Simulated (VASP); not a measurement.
# Be3N2 (R3m) in VASP: a series of runs

Be3N2 is run at these levels: LDA, PBEsol, BLYP; tasks: single point.

Everything below comes from runs of VASP 6.6.1. Logs are shortened: lines on timing, memory, paths and dates and some standing lists are left out, and cuts for length are marked.

### Step 1. The cell of the first run

Symmetry: R3m, No. 160, trigonal system. Conventional cell: a = 2.840 Å, b = 2.840 Å, c = 14.599 Å, α = 90.00°, β = 90.00°, γ = 120.00°. Be (site symmetry 3m) has 4 N at 1.65 to 2.20 Å within 2.2 Å. Be (site symmetry 3m) has 4 N at 1.66 to 1.84 Å within 2.2 Å. Within 2.2 Å of Be (site symmetry 3m) lie 4 N at 1.68 to 1.78 Å. Within 2.2 Å of N (site symmetry 3m) lie 5 Be at 1.65 to 1.68 Å. N (site symmetry 3m) has 7 Be at 1.78 to 2.20 Å within 2.4 Å.

### Step 2. Single point, LDA

File INCAR:

```
SYSTEM = Be3N2
ALGO = Normal
EDIFF = 1E-7
ENCUT = 520
ISIF = 2
ISMEAR = 0
LASPH = .TRUE.
LCHARG = .FALSE.
LREAL = .FALSE.
LWAVE = .FALSE.
NBANDS = 16
NELM = 80
PREC = Accurate
SIGMA = 0.02
```

File KPOINTS:

```
k-points
0
G
  9 9 9
  0 0 0
```

File POSCAR:

```
Be3N2
1.0
    1.4198050600      0.8197248300      4.8662156600
   -1.4198050600      0.8197248300      4.8662156600
    0.0000000000     -1.6394496600      4.8662156600
Be N
3 2
Direct
    0.8590010805      0.8590010805      0.8590010805
    0.3176945601      0.3176945601      0.3176945601
    0.0888067704      0.0888067704      0.0888067704
    0.2041626799      0.2041626799      0.2041626799
    0.7084349107      0.7084349107      0.7084349107
```

Potentials or basis: VASP PAW LDA potentials, release 64 (Be, N).

The run is started by

```console
> cat potpaw_LDA.64/Be/POTCAR potpaw_LDA.64/N/POTCAR > POTCAR
> mpirun -np 1 vasp_std > vasp.out
```

OUTCAR:

```text
SYSTEM = Be3N2
   EDIFF = 1E-7
   ENCUT = 520
   ISIF = 2
   ISMEAR = 0
   LASPH = .TRUE.
   LREAL = .FALSE.
   NELM = 80
   PREC = Accurate

 ion  position               nearest neighbor table
   1  0.859  0.859  0.859-   4 1.65   4 1.65   4 1.65   3 2.23   3 2.23   3 2.23
   2  0.318  0.318  0.318-   4 1.66   5 1.84   5 1.84   5 1.84   3 2.24   3 2.24   3 2.24
   3  0.089  0.089  0.089-   4 1.68   5 1.78   5 1.78   5 1.78   1 2.23   1 2.23   1 2.23   2 2.24
                             2 2.24   2 2.24
   4  0.204  0.204  0.204-   1 1.65   1 1.65   1 1.65   2 1.66   3 1.68
   5  0.708  0.708  0.708-   3 1.78   3 1.78   3 1.78   2 1.84   2 1.84   2 1.84

  LATTYP: Found a trigonal (rhomboedric) cell.
 ALAT       =     5.1349634911
 COS(alpha) =     0.8470981599

  Lattice vectors:

 A1 = (   1.4198050600,   0.8197248300,   4.8662156600)
 A2 = (  -1.4198050600,   0.8197248300,   4.8662156600)
 A3 = (   0.0000000000,  -1.6394496600,   4.8662156600)

Analysis of symmetry for initial positions (statically):
=====================================================================
 Subroutine PRICEL returns:
 Original cell was already a primitive cell.

 Routine SETGRP: Setting up the symmetry group for a
 trigonal (rhombohedral) supercell.

 Subroutine GETGRP returns: Found  6 space group operations
 (whereof  6 operations were pure point group operations)
 out of a pool of 12 trial point group operations.

The static configuration has the point symmetry C_3v.

Analysis of symmetry for dynamics (positions and initial velocities):
=====================================================================
 Subroutine PRICEL returns:
 Original cell was already a primitive cell.

 Routine SETGRP: Setting up the symmetry group for a
 trigonal (rhombohedral) supercell.

 Subroutine GETGRP returns: Found  6 space group operations
 (whereof  6 operations were pure point group operations)
 out of a pool of 12 trial point group operations.

The dynamic configuration has the point symmetry C_3v.

 Subroutine INISYM returns: Found  6 space group operations
 (whereof  6 operations are pure point group operations),
 and found     1 'primitive' translations

----------------------------------------------------------------------------------------

                                     Primitive cell

  volume of cell :      33.9813

  direct lattice vectors                    reciprocal lattice vectors
     1.419805060  0.819724830  4.866215660     0.352161021  0.203320261  0.068499499
    -1.419805060  0.819724830  4.866215660    -0.352161021  0.203320261  0.068499499
     0.000000000 -1.639449660  4.866215660     0.000000000 -0.406640523  0.068499499

  length of vectors
     5.134963491  5.134963491  5.134963489     0.412369610  0.412369610  0.412369611

  position of ions in fractional coordinates (direct lattice)
     0.859001081  0.859001081  0.859001081
     0.317694560  0.317694560  0.317694560
     0.088806770  0.088806770  0.088806770
     0.204162680  0.204162680  0.204162680
     0.708434911  0.708434911  0.708434911

  ion indices of the primitive-cell ions
   primitive index   ion index
                 1           1
                 2           2
                 3           3
                 4           4
                 5           5

----------------------------------------------------------------------------------------

 KPOINTS: k-points

Automatic generation of k-mesh.
 Grid dimensions read from file:
 generate k-points for:    9    9    9

 Generating k-lattice:

  Cartesian coordinates                     Fractional coordinates (reciprocal lattice)
     0.039129002  0.022591140  0.007611055     0.111111111  0.000000000 -0.000000000
    -0.039129002  0.022591140  0.007611055     0.000000000  0.111111111 -0.000000000
     0.000000000 -0.045182280  0.007611055    -0.000000000 -0.000000000  0.111111111

  Length of vectors
     0.045818846  0.045818846  0.045818846

  Shift w.r.t. Gamma in fractional coordinates (k-lattice)
     0.000000000  0.000000000  0.000000000

 Subroutine IBZKPT returns following result:
 ===========================================

 Found     85 irreducible k-points:

 Following reciprocal coordinates:
            Coordinates               Weight
  0.000000  0.000000  0.000000      1.000000
  0.111111 -0.000000 -0.000000      6.000000
  0.222222 -0.000000  0.000000      6.000000
  0.333333 -0.000000  0.000000      6.000000
  0.444444 -0.000000  0.000000      6.000000
  0.111111  0.111111 -0.000000      6.000000
[... 16 lines left out ...]
 -0.333333  0.333333  0.000000      6.000000
  0.444444  0.444444 -0.000000      6.000000
 [... further k-points ...]
   k-points           NKPTS =     85   k-points in BZ     NKDIM =     85   number of bands    NBANDS=     16
   number of dos      NEDOS =    301   number of ions     NIONS =      5
   total plane-waves  NPLWV =  64000
   dimension x,y,z NGX =    40 NGY =   40 NGZ =   40
   dimension x,y,z NGXF=    80 NGYF=   80 NGZF=   80
   ions per type =               3   2
   NGX,Y,Z   is equivalent  to a cutoff of  12.95, 12.95, 12.95 a.u.
   NGXF,Y,Z  is equivalent  to a cutoff of  25.90, 25.90, 25.90 a.u.
 SYSTEM =  Be3N2
   PREC   = accura    normal or accurate (medium, high low for compatibility)
   ISTART =      0    job   : 0-new  1-cont  2-samecut
   ICHARG =      2    charge: 1-file 2-atom 10-const
   ISPIN  =      1    spin polarized calculation?
   LNONCOLLINEAR =      F non collinear calculations
   LSORBIT =      F    spin-orbit coupling
   LASPH  =      T    aspherical Exc in radial PAW
   ENCUT  =  520.0 eV  38.22 Ry    6.18 a.u.   9.55  9.55  9.55*2*pi/ulx,y,z
   NELM   =     80;   NELMIN=  2; NELMDL= -5     # of ELM steps
   EDIFF  = 0.1E-06   stopping-criterion for ELM
   LREAL  =      F    real-space projection
   EDIFFG = 0.1E-05   stopping-criterion for IOM
   NSW    =      0    number of steps for IOM
   IBRION =     -1    ionic relax: 0-MD 1-quasi-New 2-CG
   NFREE  =      0    steps in history (QN), initial steepest desc. (CG)
   ISIF   =      2    stress and relaxation
   ISYM   =      2    0-nonsym 1-usesym 2-fastsym
   POTIM  = 0.5000    time-step for ionic-motion
   TEBEG  =    0.0;   TEEND  =   0.0 temperature during run
   PSTRESS=    0.0 pullay stress
   NELECT =      16.0000    total number of electrons
   NUPDOWN=      -1.0000    fix difference up-down
   EMIN   =  10.00;   EMAX   =-10.00  energy-range for DOS
   EFERMI =   0.00;   METHOD = LEGACY
   ISMEAR =     0;   SIGMA  =   0.02  broadening in eV -4-tet -1-fermi 0-gaus
   EFERMI_NEDOS =   21; number of points for ismear=-14 and -15
   IALGO  =     38    algorithm
   IMIX   =      4    mixing-type and parameters
     AMIX     =   0.40;   BMIX     =  1.00
     AMIX_MAG =   1.60;   BMIX_MAG =  1.00
  volume/ion in A,a.u.               =       6.80        45.86
  Fermi-wavevector in a.u.,A,eV,Ry     =   1.273606  2.406766 22.069625  1.622072
  Thomas-Fermi vector in A             =   2.406420
   LORBIT       =      0    0 simple, 1 ext, 2 COOP (PROOUT), +10 PAW based schemes
   GGA     = CA    functional components
   LHFCALC =     F    Hartree Fock is set to
   AEXX    =    0.0000 exact exchange contribution
   IVDW    =     0    specifies the selected vdW correction
   LEPSILON=     F    determine dielectric tensor
   LRPA    =     F    only Hartree local field effects (RPA)
 non-spin polarized calculation
 Gauss-broadening in eV      SIGMA  =   0.02
  energy-cutoff  :      520.00
  volume of cell :       33.98
 maximum number of plane-waves:       926
 NGX is ok and might be reduce to    40
   NGX = 19   NGY = 19   NGZ = 19

 number of electron      16.0000001 magnetization

 Free energy of the ion-electron system (eV)
  ---------------------------------------------------
  ext. energy  EPLUGINS =         0.00000000
  ---------------------------------------------------
  free energy    TOTEN  =       -36.70012444 eV

  energy without entropy =      -36.70012444  energy(sigma->0) =      -36.70012444

 E-fermi :   5.7547     XC(G=0): -11.5958

 val. band max:        5.6764141297   @ k =   0.0000   0.0000   0.0000
 cond. band min:       8.5568953777   @ k =  -0.4444  -0.4444   0.1111
 fundamental gap:      2.8804812480
 Fermi energy:         5.7547151574

 k-point     1 :       0.0000    0.0000    0.0000
  band No.  band energies     occupation
      1     -10.5793      2.00000
      2      -8.3551      2.00000
      3      -1.9234      2.00000
      4       4.4709      2.00000
      5       4.4709      2.00000
      6       5.2225      2.00000
[... 8 lines left out ...]
     15      17.1851      0.00000
     16      18.0627      0.00000

 k-point     2 :       0.1111   -0.0000   -0.0000
  band No.  band energies     occupation
      1     -10.4004      2.00000
      2      -8.2513      2.00000
      3      -1.6952      2.00000
      4       3.6253      2.00000
      5       4.1961      2.00000
      6       4.8654      2.00000
[... 8 lines left out ...]
     15      17.7657      0.00000
     16      19.2234      0.00000

 k-point     3 :       0.2222   -0.0000    0.0000
  band No.  band energies     occupation
      1      -9.8844      2.00000
      2      -7.9773      2.00000
      3      -1.0467      2.00000
      4       1.8197      2.00000
      5       3.2705      2.00000
      6       3.5942      2.00000
[... 8 lines left out ...]
     15      18.7033      0.00000
     16      18.8896      0.00000

 k-point     4 :       0.3333   -0.0000    0.0000
  band No.  band energies     occupation
      1      -9.1122      2.00000
      2      -7.6752      2.00000
      3      -0.4885      2.00000
      4       0.4681      2.00000
      5       1.7090      2.00000
      6       3.0246      2.00000
[... 8 lines left out ...]
     15      18.9018      0.00000
     16      19.0240      0.00000
[... 324 lines left out ...]
 k-point    22 :      -0.4444    0.3333    0.0000
  band No.  band energies     occupation
      1      -8.0195      2.00000
      2      -7.4433      2.00000
      3      -1.2563      2.00000
      4       0.1206      2.00000
      5       0.7527      2.00000
      6       2.3347      2.00000
[... 8 lines left out ...]
     15      19.4609      0.00000
     16      20.1472      0.00000

 k-point    23 :      -0.3333    0.3333    0.0000
  band No.  band energies     occupation
      1      -7.7541      2.00000
      2      -7.4256      2.00000
      3      -0.9030      2.00000
      4      -0.4361      2.00000
      5       0.8513      2.00000
      6       1.8958      2.00000
[... 8 lines left out ...]
     15      19.3698      0.00000
     16      20.3966      0.00000

 k-point    24 :       0.4444    0.4444   -0.0000
  band No.  band energies     occupation
      1      -8.3284      2.00000
      2      -7.5557      2.00000
      3      -1.7639      2.00000
      4       0.1158      2.00000
      5       2.0189      2.00000
      6       2.2166      2.00000
[... 8 lines left out ...]
     15      20.5628      0.00000
     16      20.5637      0.00000

 [... further k-points ...]
[... 5 lines left out ...]
  --------------------------------------------------------------------------------------
  -------------------------------------------------------------------------------------
  Total       -1.4832032     -1.4832032     -1.5134294      0.0000000      0.0000000      0.0000000
  in kB      -69.9313350    -69.9313344    -71.3564655      0.0000000      0.0000000      0.0000000
  external PRESSURE =     -70.4063783 kB  Pullay stress =       0.0000000 kB

 VOLUME and BASIS-vectors are now :
 -----------------------------------------------------------------------------
  energy-cutoff  :      520.00
  volume of cell :       33.98
      direct lattice vectors                 reciprocal lattice vectors
     1.419805060  0.819724830  4.866215660     0.352161021  0.203320261  0.068499499
    -1.419805060  0.819724830  4.866215660    -0.352161021  0.203320261  0.068499499
     0.000000000 -1.639449660  4.866215660     0.000000000 -0.406640523  0.068499499

 POSITION                                       TOTAL-FORCE (eV/Angst)
 -----------------------------------------------------------------------------------
      0.00000      0.00000     12.54025         0.000000      0.000000      0.019004
      0.00000      0.00000      4.63791         0.000000     -0.000000     -0.059029
      0.00000      0.00000      1.29646         0.000000     -0.000000      0.046836
      0.00000      0.00000      2.98050         0.000000      0.000000     -0.039754
      0.00000      0.00000     10.34219         0.000000     -0.000000      0.032943
 -----------------------------------------------------------------------------------
    total drift:                                0.000000      0.000000      0.000023

  FREE ENERGIE OF THE ION-ELECTRON SYSTEM (eV)
  ---------------------------------------------------
  free  energy   TOTEN  =       -36.7001244372 eV

  energy  without entropy=      -36.7001244372  energy(sigma->0) =      -36.70012444
```

It took 3.6 min on 1 thread of AMD EPYC 7R13, shared host; peak memory 0.17 GiB.

What came out:

- Free energy: -36.7001 eV
- Pressure: -7.0 GPa
- Largest force: 0.059 eV/Å
- Band gap on the k mesh: 2.88 eV, indirect (least direct gap 4.03 eV)

Forces on the atoms (eV/Å):
```
Be   0.000  0.000  0.019
Be   0.000  0.000 -0.059
Be   0.000  0.000  0.047
N    0.000  0.000 -0.040
N    0.000  0.000  0.033
```

Stress tensor (GPa, compression positive):
```
-6.99  0.00  0.00
 0.00 -6.99  0.00
 0.00  0.00 -7.14
```

Levels at points of the mesh, in eV from the valence-band top:
| k point | band 5 | band 6 | band 7 | band 8 | band 9 | band 10 | band 11 | band 12 |
| --- | --- | --- | --- | --- | --- | --- | --- | --- |
| (0.00, 0.00, 0.00) | -1.21 | -0.45 | 0.00 | 0.00 | 6.12 | 7.77 | 8.15 | 8.15 |

A k mesh can miss the band edges. As with any semilocal functional, this LDA gap is likely too small.

(Part 1 of 2 ends here.)
